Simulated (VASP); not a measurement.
A run of VASP 6.6.1 is set up as follows.

The input INCAR:

```
SYSTEM = TaAgO3
PREC = Accurate ; ENCUT = 520
EDIFF = 1E-7 ; ISMEAR = 0
SIGMA = 0.05 ; LREAL = .FALSE.
LASPH = .TRUE. ; NELM = 100
ALGO = Normal ; ISIF = 2
LWAVE = .FALSE. ; LCHARG = .TRUE.
GGA = PS ; LELF = .TRUE.
LVHAR = .TRUE. ; NBANDS = 28
```

Contents of KPOINTS:

```
regular mesh
0
G
  8 8 8
  0 0 0
```

POSCAR

```
TaAgO3
1.0
    3.6794204000      0.0000000000      0.0000000000
    0.0000000000      3.6794204000      0.0000000000
    0.0000000000      0.0000000000      3.9993700000
Ta Ag O
1 1 3
Direct
    0.0000000000      0.0000000000      0.0000000000
    0.5000000000      0.5000000000      0.5000000000
    0.0000000000      0.0000000000      0.5000000000
    0.0000000000      0.5000000000      0.0000000000
    0.5000000000      0.0000000000      0.0000000000
```

Potentials or basis: VASP PAW PBE potentials, release 64 (Ta_pv, Ag, O).

Run with:

```bash
$ cat potpaw_PBE.64/Ta_pv/POTCAR potpaw_PBE.64/Ag/POTCAR potpaw_PBE.64/O/POTCAR > POTCAR
$ mpirun -np 1 vasp_std > vasp.out
```

What does it give for the band gap on the k mesh?

1.40 eV, indirect (least direct gap 1.76 eV).

What does it give for the pressure?

43.7 GPa.

Stress tensor (GPa, compression positive):
```
58.88  0.00  0.00
 0.00 58.88  0.00
 0.00  0.00 13.28
```

Caveat: so large a pressure means that the cell lies far from this level's equilibrium, or that cutoff or potentials fall short; the potentials were made for another functional, which shifts forces and pressure; spin-orbit coupling is left out, which moves the levels of the heavy elements. A k mesh can miss the band edges.

Run time: the PBEsol single point behind this (5 atoms in its input) took 54 s of wall time on one MPI rank of Intel Xeon Platinum 8559C (Emerald Rapids). The host was shared with other jobs.
